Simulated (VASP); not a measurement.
# Pb (Fm-3m) in VASP: further runs

Runs on Pb. Level: PBE+D4. Tasks: single point, relaxation of cell and atoms.

Everything below comes from runs of VASP 6.6.1. Logs are shortened: lines on timing, memory, paths and dates and some standing lists are left out, and cuts for length are marked.

**1. The crystal as given**

Symmetry: Fm-3m, No. 225, cubic system. Conventional cell: a = 4.969 Å, b = 4.969 Å, c = 4.969 Å, α = 90.00°, β = 90.00°, γ = 90.00°. Around Pb (site symmetry m-3m) lie 12 Pb at 3.51 Å.

**2. Single point, PBE+D4**

Contents of INCAR:

```
SYSTEM = Pb
  ALGO = Fast
  EDIFF = 1E-6
  ENCUT = 520
  GGA = PE
  ISIF = 2
  ISMEAR = 0
  IVDW = 13
  LASPH = .True.
  LCHARG = .True.
  LELF = .True.
  LREAL = .False.
  LVHAR = .True.
  LWAVE = .False.
  NBANDS = 13
  NELM = 100
  PREC = Accurate
  SIGMA = 0.1
```

Contents of KPOINTS:

```
k-points
0
Gamma
  12 12 12
  0 0 0
```

Contents of POSCAR:

```
Pb
1.0
    0.0000000000      2.4846791679      2.4846791679
    2.4846791679      0.0000000000      2.4846791679
    2.4846791679      2.4846791679      0.0000000000
Pb
1
Direct
    0.0000000000      0.0000000000      0.0000000000
```

Potentials or basis: VASP PAW PBE potentials, release 64 (Pb_d).

Launch:

```
$ cat potpaw_PBE.64/Pb_d/POTCAR > POTCAR
$ mpirun -np 1 vasp_std > vasp.out
```

OUTCAR:

```text
SYSTEM = Pb
   EDIFF = 1E-6
   ENCUT = 520
   GGA = PE
   ISIF = 2
   ISMEAR = 0
   IVDW = 13
   LASPH = .True.
   LREAL = .False.
   NELM = 100
   PREC = Accurate

 ion  position               nearest neighbor table
   1  0.000  0.000  0.000-

  LATTYP: Found a face centered cubic cell.
 ALAT       =     4.9693583358

  Lattice vectors:

 A1 = (   0.0000000000,   2.4846791679,   2.4846791679)
 A2 = (   2.4846791679,   0.0000000000,   2.4846791679)
 A3 = (   2.4846791679,   2.4846791679,   0.0000000000)

Analysis of symmetry for initial positions (statically):
=====================================================================
 Subroutine PRICEL returns:
 Original cell was already a primitive cell.

 Routine SETGRP: Setting up the symmetry group for a
 face centered cubic supercell.

 Subroutine GETGRP returns: Found 48 space group operations
 (whereof 48 operations were pure point group operations)
 out of a pool of 48 trial point group operations.

The static configuration has the point symmetry O_h .

Analysis of symmetry for dynamics (positions and initial velocities):
=====================================================================
 Subroutine PRICEL returns:
 Original cell was already a primitive cell.

 Routine SETGRP: Setting up the symmetry group for a
 face centered cubic supercell.

 Subroutine GETGRP returns: Found 48 space group operations
 (whereof 48 operations were pure point group operations)
 out of a pool of 48 trial point group operations.

The dynamic configuration has the point symmetry O_h .

 Subroutine INISYM returns: Found 48 space group operations
 (whereof 48 operations are pure point group operations),
 and found     1 'primitive' translations

----------------------------------------------------------------------------------------

                                     Primitive cell

  volume of cell :      30.6790

  direct lattice vectors                    reciprocal lattice vectors
     0.000000000  2.484679168  2.484679168    -0.201233224  0.201233224  0.201233224
     2.484679168  0.000000000  2.484679168     0.201233224 -0.201233224  0.201233224
     2.484679168  2.484679168  0.000000000     0.201233224  0.201233224 -0.201233224

  length of vectors
     3.513866977  3.513866977  3.513866977     0.348546168  0.348546168  0.348546168

  position of ions in fractional coordinates (direct lattice)
     0.000000000  0.000000000  0.000000000

  ion indices of the primitive-cell ions
   primitive index   ion index
                 1           1

----------------------------------------------------------------------------------------

 KPOINTS: k-points

Automatic generation of k-mesh.
 Grid dimensions read from file:
 generate k-points for:   12   12   12

 Generating k-lattice:

  Cartesian coordinates                     Fractional coordinates (reciprocal lattice)
    -0.016769435  0.016769435  0.016769435     0.083333333  0.000000000  0.000000000
     0.016769435 -0.016769435  0.016769435     0.000000000  0.083333333  0.000000000
     0.016769435  0.016769435 -0.016769435     0.000000000  0.000000000  0.083333333

  Length of vectors
     0.029045514  0.029045514  0.029045514

  Shift w.r.t. Gamma in fractional coordinates (k-lattice)
     0.000000000  0.000000000  0.000000000

 Subroutine IBZKPT returns following result:
 ===========================================

 Found     72 irreducible k-points:

 Following reciprocal coordinates:
            Coordinates               Weight
  0.000000  0.000000  0.000000      1.000000
  0.083333  0.000000  0.000000      8.000000
  0.166667  0.000000  0.000000      8.000000
  0.250000  0.000000  0.000000      8.000000
  0.333333  0.000000  0.000000      8.000000
  0.416667  0.000000  0.000000      8.000000
[... 16 lines left out ...]
  0.500000  0.166667  0.000000     24.000000
 -0.416667  0.166667  0.000000     24.000000
 [... further k-points ...]
   k-points           NKPTS =     72   k-points in BZ     NKDIM =     72   number of bands    NBANDS=     13
   number of dos      NEDOS =    301   number of ions     NIONS =      1
   total plane-waves  NPLWV =  21952
   dimension x,y,z NGX =    28 NGY =   28 NGZ =   28
   dimension x,y,z NGXF=    56 NGYF=   56 NGZF=   56
   ions per type =               1
   NGX,Y,Z   is equivalent  to a cutoff of  13.25, 13.25, 13.25 a.u.
   NGXF,Y,Z  is equivalent  to a cutoff of  26.49, 26.49, 26.49 a.u.
 SYSTEM =  Pb
   PREC   = accura    normal or accurate (medium, high low for compatibility)
   ISTART =      0    job   : 0-new  1-cont  2-samecut
   ICHARG =      2    charge: 1-file 2-atom 10-const
   ISPIN  =      1    spin polarized calculation?
   LNONCOLLINEAR =      F non collinear calculations
   LSORBIT =      F    spin-orbit coupling
   LASPH  =      T    aspherical Exc in radial PAW
   ENCUT  =  520.0 eV  38.22 Ry    6.18 a.u.   6.53  6.53  6.53*2*pi/ulx,y,z
   NELM   =    100;   NELMIN=  2; NELMDL= -5     # of ELM steps
   EDIFF  = 0.1E-05   stopping-criterion for ELM
   LREAL  =      F    real-space projection
   EDIFFG = 0.1E-04   stopping-criterion for IOM
   NSW    =      0    number of steps for IOM
   IBRION =     -1    ionic relax: 0-MD 1-quasi-New 2-CG
   NFREE  =      0    steps in history (QN), initial steepest desc. (CG)
   ISIF   =      2    stress and relaxation
   ISYM   =      2    0-nonsym 1-usesym 2-fastsym
   POTIM  = 0.5000    time-step for ionic-motion
   TEBEG  =    0.0;   TEEND  =   0.0 temperature during run
   PSTRESS=    0.0 pullay stress
   NELECT =      14.0000    total number of electrons
   NUPDOWN=      -1.0000    fix difference up-down
   EMIN   =  10.00;   EMAX   =-10.00  energy-range for DOS
   EFERMI =   0.00;   METHOD = LEGACY
   ISMEAR =     0;   SIGMA  =   0.10  broadening in eV -4-tet -1-fermi 0-gaus
   EFERMI_NEDOS =   21; number of points for ismear=-14 and -15
   IALGO  =     68    algorithm
   IMIX   =      4    mixing-type and parameters
     AMIX     =   0.40;   BMIX     =  1.00
     AMIX_MAG =   1.60;   BMIX_MAG =  1.00
  volume/ion in A,a.u.               =      30.68       207.03
  Fermi-wavevector in a.u.,A,eV,Ry     =   1.260387  2.381786 21.613875  1.588575
  Thomas-Fermi vector in A             =   2.393899
   LORBIT       =      0    0 simple, 1 ext, 2 COOP (PROOUT), +10 PAW based schemes
   GGA     = PE    functional components
   LHFCALC =     F    Hartree Fock is set to
   AEXX    =    0.0000 exact exchange contribution
   IVDW    =    13    specifies the selected vdW correction
   LEPSILON=     F    determine dielectric tensor
   LRPA    =     F    only Hartree local field effects (RPA)
 non-spin polarized calculation
 RMM-DIIS sequential band-by-band and
 Gauss-broadening in eV      SIGMA  =   0.10
  energy-cutoff  :      520.00
  volume of cell :       30.68
 maximum number of plane-waves:       869
 NGX is ok and might be reduce to    28
   NGX = 13   NGY = 13   NGZ = 13

 number of electron      14.0000000 magnetization

 Free energy of the ion-electron system (eV)
  ---------------------------------------------------
  ext. energy  EPLUGINS =         0.00000000
  ---------------------------------------------------
  free energy    TOTEN  =        -3.54497734 eV

  energy without entropy =       -3.53877729  energy(sigma->0) =       -3.54187731

 E-fermi :   7.1945     XC(G=0): -10.1273

 val. band max:        7.1758594975   @ k =  -0.2500   0.0833   0.0000
 cond. band min:       7.2646603329   @ k =  -0.4167   0.4167   0.0833
 fundamental gap:      0.0888008354
 Fermi energy:         7.1945008929

 k-point     1 :       0.0000    0.0000    0.0000
  band No.  band energies     occupation
      1      -9.9073      2.00000
      2      -9.9073      2.00000
      3      -9.9073      2.00000
      4      -9.7724      2.00000
      5      -9.7724      2.00000
      6      -4.5218      2.00000
      7      14.4795      0.00000
      8      14.4795      0.00000
      9      14.4795      0.00000
     10      16.9087      0.00000
     11      18.3447      0.00000
     12      19.5521      0.00000
     13      19.5521      0.00000

 k-point     2 :       0.0833    0.0000    0.0000
  band No.  band energies     occupation
      1      -9.9074      2.00000
      2      -9.8977      2.00000
      3      -9.8977      2.00000
      4      -9.7729      2.00000
      5      -9.7729      2.00000
      6      -4.3897      2.00000
      7      12.9643      0.00000
      8      14.3158      0.00000
      9      14.3158      0.00000
     10      16.6166      0.00000
     11      19.0174      0.00000
     12      19.8444      0.00000
     13      19.8444      0.00000

 k-point     3 :       0.1667    0.0000    0.0000
  band No.  band energies     occupation
      1      -9.9092      2.00000
      2      -9.8788      2.00000
      3      -9.8788      2.00000
      4      -9.7668      2.00000
      5      -9.7668      2.00000
      6      -3.9934      2.00000
      7      10.4085      0.00000
      8      13.9200      0.00000
      9      13.9200      0.00000
     10      16.2864      0.00000
     11      19.7060      0.00000
     12      20.2113      0.00000
     13      20.2293      0.00000
[... 305 lines left out ...]
 k-point    23 :       0.5000    0.1667    0.0000
  band No.  band energies     occupation
      1      -9.9387      2.00000
      2      -9.8694      2.00000
      3      -9.8330      2.00000
      4      -9.7111      2.00000
      5      -9.6384      2.00000
      6      -0.8488      2.00000
      7       3.8898      2.00000
      8       9.8040      0.00000
      9      11.4241      0.00000
     10      14.7049      0.00000
     11      19.3652      0.00000
     12      20.1879      0.00000
     13      21.3428      0.00000

 k-point    24 :      -0.4167    0.1667    0.0000
  band No.  band energies     occupation
      1      -9.9258      2.00000
      2      -9.8711      2.00000
      3      -9.8386      2.00000
      4      -9.6929      2.00000
      5      -9.6590      2.00000
      6      -0.6830      2.00000
      7       3.6519      2.00000
      8       9.3527      0.00000
      9      11.8536      0.00000
     10      14.9562      0.00000
     11      18.9548      0.00000
     12      19.7624      0.00000
     13      22.1736      0.00000

 [... further k-points ...]

------------------------ aborting loop because EDIFF is reached ----------------------------------------

  DFT-D4 for vdW energy calculation

  Edisp (eV):   -0.42600

  FORCE on cell =-STRESS in cart. coord.  units (eV):
  Direction    XX          YY          ZZ          XY          YZ          ZX
  --------------------------------------------------------------------------------------
  -------------------------------------------------------------------------------------
  Total      -0.00465    -0.00465    -0.00465     0.00000     0.00000     0.00000
  in kB      -0.24298    -0.24298    -0.24298     0.00000     0.00000     0.00000
  external pressure =       -0.24 kB  Pullay stress =        0.00 kB

 VOLUME and BASIS-vectors are now :
 -----------------------------------------------------------------------------
  energy-cutoff  :      520.00
  volume of cell :       30.68
      direct lattice vectors                 reciprocal lattice vectors
     0.000000000  2.484679168  2.484679168    -0.201233224  0.201233224  0.201233224
     2.484679168  0.000000000  2.484679168     0.201233224 -0.201233224  0.201233224
     2.484679168  2.484679168  0.000000000     0.201233224  0.201233224 -0.201233224

 POSITION                                       TOTAL-FORCE (eV/Angst)
 -----------------------------------------------------------------------------------
      0.00000      0.00000      0.00000         0.000000      0.000000      0.000000
 -----------------------------------------------------------------------------------
    total drift:                               -0.000000     -0.000000     -0.000000

  FREE ENERGIE OF THE ION-ELECTRON SYSTEM (eV)
  ---------------------------------------------------
  free  energy   TOTEN  =        -3.9709816556 eV

  energy  without entropy=       -3.9647816038  energy(sigma->0) =       -3.96788163
```

Wall time 14 s (1 thread of Intel Xeon 6975P-C (Granite Rapids), shared host); peak memory 0.17 GiB.

What came out:

```yaml
Free_energy: -3.9710 eV
Pressure: 0.0 GPa
Band_gap_on_the_k_mesh: none (metal or under the smearing width)
Dispersion_energy_per_atom: -0.426 eV
```

Caveat: pairwise dispersion overbinds metals, which lowers pressure and volume.

**3. Relaxation of cell and atoms, PBE+D4**

This run uses another cell than the first one, of 30.32 Å³/atom, 0.988 times its volume.

Contents of INCAR:

```
SYSTEM = Pb
  PREC = Accurate
  ENCUT = 600
  EDIFF = 1E-7
  ISMEAR = 0
  SIGMA = 0.1
  LREAL = .FALSE.
  LASPH = .TRUE.
  NELM = 80
  ALGO = Fast
  ISIF = 3
  LWAVE = .FALSE.
  LCHARG = .FALSE.
  GGA = PE
  IVDW = 13
  IBRION = 2
  NSW = 80
  EDIFFG = -0.005
```

Contents of KPOINTS:

```
Automatic mesh
0
G
  12 12 12
  0 0 0
```

Contents of POSCAR:

```
Pb
1.0
    0.0000000000      2.4750200000      2.4750200000
    2.4750200000      0.0000000000      2.4750200000
    2.4750200000      2.4750200000      0.0000000000
Pb
1
Direct
    0.0000000000      0.0000000000      0.0000000000
```

Potentials or basis: VASP PAW PBE potentials, release 64 (Pb_d).

Launch:

```
$ cat potpaw_PBE.64/Pb_d/POTCAR > POTCAR
$ mpirun -np 1 vasp_std > vasp.out
```

Wall time 65 s (1 thread of Intel Xeon 6975P-C (Granite Rapids), shared host); peak memory 0.18 GiB.

Results (log left out):

```yaml
Free_energy: -3.9710 eV
Relaxed_volume: 30.64 Å³/atom
Relaxed_cell: a = 3.512 Å, b = 3.512 Å, c = 3.512 Å, α = 60.00°, β = 60.00°, γ = 60.00°
Space_group_after_relaxing_to_0.05_Å: Fm-3m (No. 225)
Energy_gained_by_relaxing: 0.5 meV/atom
Ionic_steps: 6
Pressure_after_relaxing: 0.0 GPa
Band_gap_on_the_k_mesh: none (metal or under the smearing width)
Dispersion_energy_per_atom: -0.427 eV
```

The path:
```
step  energy change (eV)  largest force (eV/Å)  pressure (GPa)  volume (Å³)
   1              0.0000                0.0000            0.54        30.32
   2             -0.0005                0.0000           -0.16        30.78
   3             -0.0005                0.0000           -0.14        30.66
   4             -0.0005                0.0000            0.12        30.59
   5             -0.0005                0.0000            0.09        30.62
   6             -0.0005                0.0000            0.01        30.64
```

Final structure:
```
Pb
1.0
     0.00000    2.48365    2.48365
     2.48365    0.00000    2.48365
     2.48365    2.48365    0.00000
Pb
1
Direct
  0.00000 0.00000 0.00000
```

Levels at points of the mesh, in eV from the Fermi level:
```csv
k point,band 4,band 5,band 6,band 7,band 8,band 9,band 10,band 11
"(0.00, 0.00, 0.00)",-16.97,-16.97,-11.72,7.29,7.29,7.29,9.71,11.17
"(0.50, 0.00, 0.00)",-16.83,-16.83,-8.16,-4.20,5.48,5.48,9.19,9.33
"(0.50, 0.50, 0.00)",-16.80,-16.80,-6.77,-3.27,2.00,2.00,5.31,6.57
```

Caveat: pairwise dispersion overbinds metals, which lowers pressure and volume.
